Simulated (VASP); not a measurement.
# Rb2MoO4 (C2/m) in VASP: single point with PBE

Aim: the single point of Rb2MoO4 with PBE.

Program: VASP 6.6.1. These are calculated values, not measurements. Logs are shortened: lines on timing, memory, paths and dates and some standing lists are left out, and cuts for length are marked.

### 1 The crystal as given

Symmetry: C2/m, No. 12, monoclinic system. Conventional cell: a = 12.821 Å, b = 6.253 Å, c = 7.842 Å, α = 90.00°, β = 115.64°, γ = 90.00°. Around Rb (site symmetry m) lie 6 O at 2.84 to 3.00 Å. Around Rb (site symmetry m) lie 6 O at 2.81 to 3.06 Å. Mo (site symmetry m) has 4 O at 1.78 Å as nearest neighbours. Around O (site symmetry m) lie 1 Mo at 1.78 Å. O (site symmetry m) is surrounded by 1 Mo at 1.78 Å. O (site symmetry 1) is surrounded by 1 Mo at 1.78 Å.

### 2 Single point, PBE

The input, INCAR:

```
  ALGO = Fast
  EDIFF = 1E-6
  ENCUT = 520
  GGA = PE
  ISIF = 2
  ISMEAR = -1
  LASPH = T
  LCHARG = F
  LREAL = F
  LWAVE = F
  NBANDS = 69
  NELM = 80
  PREC = Accurate
  SIGMA = 0.02
```

The input, KPOINTS:

```
k-points
0
Gamma
  4 4 3
```

The input, POSCAR:

```
Rb2MoO4
1.0
    6.4105000000     -3.1265000000      0.0000000000
    6.4105000000      3.1265000000      0.0000000000
   -3.3933500000      0.0000000000      7.0698000000
Rb Mo O
4 2 8
Direct
    0.5119602502      0.5119602502      0.2393809021
    0.4880397498      0.4880397498      0.7606190979
    0.8439031500      0.8439031500      0.2540707719
    0.1560968500      0.1560968500      0.7459292281
    0.1748569665      0.1748569665      0.2234667151
    0.8251430335      0.8251430335      0.7765332849
    0.3264022111      0.3264022111      0.3738292640
    0.6735977889      0.6735977889      0.6261707360
    0.0910973448      0.0910973448      0.3549756108
    0.9089026552      0.9089026552      0.6450243892
    0.9100964126      0.3745547337      0.0788161488
    0.6254452663      0.0899035874      0.9211838512
    0.0899035874      0.6254452663      0.9211838512
    0.3745547337      0.9100964126      0.0788161488
```

Potentials or basis: VASP PAW PBE potentials, release 64 (Rb_sv, Mo_sv, O).

Started as:

```sh
$ cat potpaw_PBE.64/Rb_sv/POTCAR potpaw_PBE.64/Mo_sv/POTCAR potpaw_PBE.64/O/POTCAR > POTCAR
$ mpirun -np 1 vasp_std > vasp.out
```

OUTCAR:

```text
EDIFF = 1E-6
   ENCUT = 520
   GGA = PE
   ISIF = 2
   ISMEAR = -1
   LASPH = T
   LREAL = F
   NELM = 80
   PREC = Accurate

 ion  position               nearest neighbor table
   1  0.512  0.512  0.239-   8 2.84  12 2.94  13 2.94   7 2.99  11 3.00  14 3.00   9 3.29   9 3.29
                             2 3.63   5 3.79   5 3.79   3 3.83   3 3.83   3 4.21   2 4.23   5 4.27
   2  0.488  0.488  0.761-   7 2.84  11 2.94  14 2.94   8 2.99  13 3.00  12 3.00  10 3.29  10 3.29
                             1 3.63   6 3.79   6 3.79   4 3.83   4 3.83   4 4.21   1 4.23   6 4.27
   3  0.844  0.844  0.254-  10 2.81  11 2.88  14 2.88   9 2.92  13 3.06  12 3.06   7 3.30   7 3.30
                             6 3.65   5 3.75   5 3.75   1 3.83   1 3.83   4 4.19   6 4.21   1 4.21
   4  0.156  0.156  0.746-   9 2.81  12 2.88  13 2.88  10 2.92  11 3.06  14 3.06   8 3.30   8 3.30
                             5 3.65   6 3.75   6 3.75   2 3.83   2 3.83   3 4.19   5 4.21   2 4.21
   5  0.175  0.175  0.223-  11 1.78  14 1.78   9 1.78   7 1.78   4 3.65   3 3.75   3 3.75   1 3.79
                             1 3.79   4 4.21   1 4.27   3 4.35   2 4.39   2 4.60   2 4.60
   6  0.825  0.825  0.777-  12 1.78  13 1.78  10 1.78   8 1.78   3 3.65   4 3.75   4 3.75   2 3.79
                             2 3.79   3 4.21   2 4.27   4 4.35   1 4.39   1 4.60   1 4.60
   7  0.326  0.326  0.374-   5 1.78   2 2.84   1 2.99   3 3.30   3 3.30
   8  0.674  0.674  0.626-   6 1.78   1 2.84   2 2.99   4 3.30   4 3.30
   9  0.091  0.091  0.355-   5 1.78   4 2.81   3 2.92   1 3.29   1 3.29
  10  0.909  0.909  0.645-   6 1.78   3 2.81   4 2.92   2 3.29   2 3.29
  11  0.910  0.375  0.079-   5 1.78   3 2.88   2 2.94   1 3.00   4 3.06
  12  0.625  0.090  0.921-   6 1.78   4 2.88   1 2.94   2 3.00   3 3.06
  13  0.090  0.625  0.921-   6 1.78   4 2.88   1 2.94   2 3.00   3 3.06
  14  0.375  0.910  0.079-   5 1.78   3 2.88   2 2.94   1 3.00   4 3.06

  LATTYP: Found a base centered monoclinic cell.
 ALAT       =    12.8210000000
 B/A-ratio  =     0.4877154668
 C/A-ratio  =     0.6116524203
 COS(beta)  =    -0.4327151070

  Lattice vectors:

 A1 = (   6.4105000000,  -3.1265000000,   0.0000000000)
 A2 = (   6.4105000000,   3.1265000000,   0.0000000000)
 A3 = (  -3.3933500000,   0.0000000000,   7.0698000000)

Analysis of symmetry for initial positions (statically):
=====================================================================
 Subroutine PRICEL returns:
 Original cell was already a primitive cell.

 Routine SETGRP: Setting up the symmetry group for a
 base centered monoclinic supercell.

 Subroutine GETGRP returns: Found  4 space group operations
 (whereof  4 operations were pure point group operations)
 out of a pool of  4 trial point group operations.

The static configuration has the point symmetry C_2h.

Analysis of symmetry for dynamics (positions and initial velocities):
=====================================================================
 Subroutine PRICEL returns:
 Original cell was already a primitive cell.

 Routine SETGRP: Setting up the symmetry group for a
 base centered monoclinic supercell.

 Subroutine GETGRP returns: Found  4 space group operations
 (whereof  4 operations were pure point group operations)
 out of a pool of  4 trial point group operations.

The dynamic configuration has the point symmetry C_2h.

 Subroutine INISYM returns: Found  4 space group operations
 (whereof  4 operations are pure point group operations),
 and found     1 'primitive' translations

----------------------------------------------------------------------------------------

                                     Primitive cell

  volume of cell :     283.3919

  direct lattice vectors                    reciprocal lattice vectors
     6.410500000 -3.126500000  0.000000000     0.077997036 -0.159923237  0.037436878
     6.410500000  3.126500000  0.000000000     0.077997036  0.159923237  0.037436878
    -3.393350000  0.000000000  7.069800000     0.000000000  0.000000000  0.141446717

  length of vectors
     7.132286625  7.132286625  7.841995681     0.181825464  0.181825464  0.141446717

  position of ions in fractional coordinates (direct lattice)
     0.511960250  0.511960250  0.239380902
     0.488039750  0.488039750  0.760619098
     0.843903150  0.843903150  0.254070772
     0.156096850  0.156096850  0.745929228
     0.174856967  0.174856967  0.223466715
     0.825143033  0.825143033  0.776533285
     0.326402211  0.326402211  0.373829264
     0.673597789  0.673597789  0.626170736
     0.091097345  0.091097345  0.354975611
     0.908902655  0.908902655  0.645024389
     0.910096413  0.374554734  0.078816149
     0.625445266  0.089903587  0.921183851
     0.089903587  0.625445266  0.921183851
     0.374554734  0.910096413  0.078816149

  ion indices of the primitive-cell ions
   primitive index   ion index
                 1           1
                 2           2
                 3           3
                 4           4
                 5           5
                 6           6
                 7           7
                 8           8
                 9           9
                10          10
                11          11
                12          12
                13          13
                14          14

----------------------------------------------------------------------------------------

 KPOINTS: k-points

Automatic generation of k-mesh.
 Grid dimensions read from file:
 generate k-points for:    4    4    3

 Generating k-lattice:

  Cartesian coordinates                     Fractional coordinates (reciprocal lattice)
     0.019499259 -0.039980809  0.009359220     0.250000000  0.000000000  0.000000000
     0.019499259  0.039980809  0.009359220     0.000000000  0.250000000  0.000000000
     0.000000000  0.000000000  0.047148906     0.000000000  0.000000000  0.333333333

  Length of vectors
     0.045456366  0.045456366  0.047148906

  Shift w.r.t. Gamma in fractional coordinates (k-lattice)
     0.000000000  0.000000000  0.000000000

 Subroutine IBZKPT returns following result:
 ===========================================

 Found     17 irreducible k-points:

 Following reciprocal coordinates:
            Coordinates               Weight
  0.000000  0.000000  0.000000      1.000000
  0.250000 -0.000000 -0.000000      4.000000
  0.500000 -0.000000 -0.000000      2.000000
  0.250000  0.250000 -0.000000      2.000000
  0.500000  0.250000 -0.000000      4.000000
 -0.250000  0.250000  0.000000      2.000000
[... 9 lines left out ...]
 -0.250000  0.500000  0.333333      4.000000
 -0.250000 -0.250000  0.333333      2.000000
   k-points           NKPTS =     17   k-points in BZ     NKDIM =     17   number of bands    NBANDS=     69
   number of dos      NEDOS =    301   number of ions     NIONS =     14
   total plane-waves  NPLWV = 174960
   dimension x,y,z NGX =    54 NGY =   54 NGZ =   60
   dimension x,y,z NGXF=   108 NGYF=  108 NGZF=  120
   ions per type =               4   2   8
   NGX,Y,Z   is equivalent  to a cutoff of  12.59, 12.59, 12.72 a.u.
   NGXF,Y,Z  is equivalent  to a cutoff of  25.17, 25.17, 25.44 a.u.
 SYSTEM =  unknown system
   PREC   = accura    normal or accurate (medium, high low for compatibility)
   ISTART =      0    job   : 0-new  1-cont  2-samecut
   ICHARG =      2    charge: 1-file 2-atom 10-const
   ISPIN  =      1    spin polarized calculation?
   LNONCOLLINEAR =      F non collinear calculations
   LSORBIT =      F    spin-orbit coupling
   LASPH  =      T    aspherical Exc in radial PAW
   ENCUT  =  520.0 eV  38.22 Ry    6.18 a.u.  13.26 13.26 14.58*2*pi/ulx,y,z
   NELM   =     80;   NELMIN=  2; NELMDL= -5     # of ELM steps
   EDIFF  = 0.1E-05   stopping-criterion for ELM
   LREAL  =      F    real-space projection
   EDIFFG = 0.1E-04   stopping-criterion for IOM
   NSW    =      0    number of steps for IOM
   IBRION =     -1    ionic relax: 0-MD 1-quasi-New 2-CG
   NFREE  =      0    steps in history (QN), initial steepest desc. (CG)
   ISIF   =      2    stress and relaxation
   ISYM   =      2    0-nonsym 1-usesym 2-fastsym
   POTIM  = 0.5000    time-step for ionic-motion
   TEBEG  =    0.0;   TEEND  =   0.0 temperature during run
   PSTRESS=    0.0 pullay stress
   NELECT =     112.0000    total number of electrons
   NUPDOWN=      -1.0000    fix difference up-down
   EMIN   =  10.00;   EMAX   =-10.00  energy-range for DOS
   EFERMI =   0.00;   METHOD = LEGACY
   ISMEAR =    -1;   SIGMA  =   0.02  broadening in eV -4-tet -1-fermi 0-gaus
   EFERMI_NEDOS =   21; number of points for ismear=-14 and -15
   IALGO  =     68    algorithm
   IMIX   =      4    mixing-type and parameters
     AMIX     =   0.40;   BMIX     =  1.00
     AMIX_MAG =   1.60;   BMIX_MAG =  1.00
  volume/ion in A,a.u.               =      20.24       136.60
  Fermi-wavevector in a.u.,A,eV,Ry     =   1.201393  2.270303 19.637896  1.443345
  Thomas-Fermi vector in A             =   2.337203
   LORBIT       =      0    0 simple, 1 ext, 2 COOP (PROOUT), +10 PAW based schemes
   GGA     = PE    functional components
   LHFCALC =     F    Hartree Fock is set to
   AEXX    =    0.0000 exact exchange contribution
   IVDW    =     0    specifies the selected vdW correction
   LEPSILON=     F    determine dielectric tensor
   LRPA    =     F    only Hartree local field effects (RPA)
 non-spin polarized calculation
 RMM-DIIS sequential band-by-band and
  energy-cutoff  :      520.00
  volume of cell :      283.39
 maximum number of plane-waves:      7659
 NGX is ok and might be reduce to    54
   NGX = 27   NGY = 27   NGZ = 29

 number of electron     111.9999992 magnetization

 Free energy of the ion-electron system (eV)
  ---------------------------------------------------
  ext. energy  EPLUGINS =         0.00000000
  ---------------------------------------------------
  free energy    TOTEN  =       -95.23368337 eV

  energy without entropy =      -95.23368337  energy(sigma->0) =      -95.23368337

 E-fermi :   0.0748     XC(G=0):  -8.5719

 val. band max:       -0.5279145697   @ k =   0.5000   0.5000   0.3333
 cond. band min:       3.8865632591   @ k =   0.0000   0.0000   0.3333
 fundamental gap:      4.4144778288
 Fermi energy:         0.0748102266

 k-point     1 :       0.0000    0.0000    0.0000
  band No.  band energies     occupation
      1     -60.7015      2.00000
      2     -60.7015      2.00000
      3     -35.0596      2.00000
      4     -35.0595      2.00000
      5     -35.0383      2.00000
      6     -35.0383      2.00000
[... 60 lines left out ...]
     67       6.2449      0.00000
     68       7.2739      0.00000

 k-point     2 :       0.2500   -0.0000   -0.0000
  band No.  band energies     occupation
      1     -60.7015      2.00000
      2     -60.7015      2.00000
      3     -35.0597      2.00000
      4     -35.0594      2.00000
      5     -35.0383      2.00000
      6     -35.0382      2.00000
[... 60 lines left out ...]
     67       6.1288      0.00000
     68       7.3257      0.00000

 k-point     3 :       0.5000   -0.0000   -0.0000
  band No.  band energies     occupation
      1     -60.7015      2.00000
      2     -60.7015      2.00000
      3     -35.0598      2.00000
      4     -35.0594      2.00000
      5     -35.0384      2.00000
      6     -35.0381      2.00000
[... 983 lines left out ...]
     67       6.1722      0.00000
     68       7.0983      0.00000

 k-point    17 :      -0.2500   -0.2500    0.3333
  band No.  band energies     occupation
      1     -60.7015      2.00000
      2     -60.7015      2.00000
      3     -35.0596      2.00000
      4     -35.0594      2.00000
      5     -35.0384      2.00000
      6     -35.0382      2.00000
[... 60 lines left out ...]
     67       6.2064      0.00000
     68       6.9681      0.00000
 [bands above 68 left out]

------------------------ aborting loop because EDIFF is reached ----------------------------------------

  FORCE on cell =-STRESS in cart. coord.  units (eV):
  Direction    XX          YY          ZZ          XY          YZ          ZX
  --------------------------------------------------------------------------------------
  -------------------------------------------------------------------------------------
  Total        3.0256212      2.9335298      3.1152869      0.0000000      0.0000000     -0.0200688
  in kB       17.1055749     16.5849295     17.6125068      0.0000000      0.0000000     -0.1134603
  external PRESSURE =      17.1010038 kB  Pullay stress =       0.0000000 kB

 VOLUME and BASIS-vectors are now :
 -----------------------------------------------------------------------------
  energy-cutoff  :      520.00
  volume of cell :      283.39
      direct lattice vectors                 reciprocal lattice vectors
     6.410500000 -3.126500000  0.000000000     0.077997036 -0.159923237  0.037436878
     6.410500000  3.126500000  0.000000000     0.077997036  0.159923237  0.037436878
    -3.393350000  0.000000000  7.069800000     0.000000000  0.000000000  0.141446717

 POSITION                                       TOTAL-FORCE (eV/Angst)
 -----------------------------------------------------------------------------------
      5.75154      0.00000      1.69238        -0.002861      0.000000      0.001204
      3.67611      0.00000      5.37742         0.002861      0.000000     -0.001204
      9.95753      0.00000      1.79623         0.003119      0.000000      0.002732
     -0.52988      0.00000      5.27357        -0.003119      0.000000     -0.002732
      1.48354      0.00000      1.57986        -0.007100      0.000000      0.005612
      7.94411      0.00000      5.48994         0.007100      0.000000     -0.005612
      2.91627      0.00000      2.64290         0.072784      0.000000      0.055758
      6.51138      0.00000      4.42690        -0.072784      0.000000     -0.055758
     -0.03660      0.00000      2.50961        -0.074999      0.000000      0.043949
      9.46425      0.00000      4.56019         0.074999      0.000000     -0.043949
      7.96781     -1.67437      0.55721         0.003374      0.073877     -0.055089
      1.45984     -1.67437      6.51259        -0.003374      0.073877      0.055089
      1.45984      1.67437      6.51259        -0.003374     -0.073877      0.055089
      7.96781      1.67437      0.55721         0.003374     -0.073877     -0.055089
 -----------------------------------------------------------------------------------
    total drift:                                0.000000      0.000000      0.000000

  FREE ENERGIE OF THE ION-ELECTRON SYSTEM (eV)
  ---------------------------------------------------
  free  energy   TOTEN  =       -95.2336833745 eV

  energy  without entropy=      -95.2336833745  energy(sigma->0) =      -95.23368337
```

Wall time 8.4 min (1 thread of Intel Xeon 6975P-C (Granite Rapids), shared host); peak memory 0.58 GiB.

Results:

```
Free energy            : -95.2337 eV
Pressure               : 1.7 GPa
Largest force          : 0.092 eV/Å
Band gap on the k mesh : 4.41 eV, indirect (least direct gap 4.52 eV)
```

Forces in eV/Å, atoms in the order of the input:
```
Rb  -0.003  0.000  0.001
Rb   0.003  0.000 -0.001
Rb   0.003  0.000  0.003
Rb  -0.003  0.000 -0.003
Mo  -0.007  0.000  0.006
Mo   0.007  0.000 -0.006
O    0.073  0.000  0.056
O   -0.073  0.000 -0.056
O   -0.075  0.000  0.044
O    0.075  0.000 -0.044
O    0.003  0.074 -0.055
O   -0.003  0.074  0.055
O   -0.003 -0.074  0.055
O    0.003 -0.074 -0.055
```

Stress tensor (GPa, compression positive):
```
 1.71  0.00 -0.01
 0.00  1.66  0.00
-0.01  0.00  1.76
```

Levels at points of the mesh, in eV from the valence-band top:
```tsv
k point	band 52	band 53	band 54	band 55	band 56	band 57	band 58	band 59	band 60	band 61
(0.00, 0.00, 0.00)	-0.30	-0.21	-0.19	-0.17	-0.11	4.44	4.56	4.68	4.84	4.89
(0.50, 0.00, 0.00)	-0.33	-0.30	-0.25	-0.14	-0.08	4.56	4.70	4.70	4.74	5.88
(0.50, 0.50, 0.00)	-0.27	-0.20	-0.16	-0.15	-0.13	4.64	4.68	4.75	4.80	5.48
```

Caveat: an odd mesh through Γ misses points on the zone boundary, where band edges often lie.
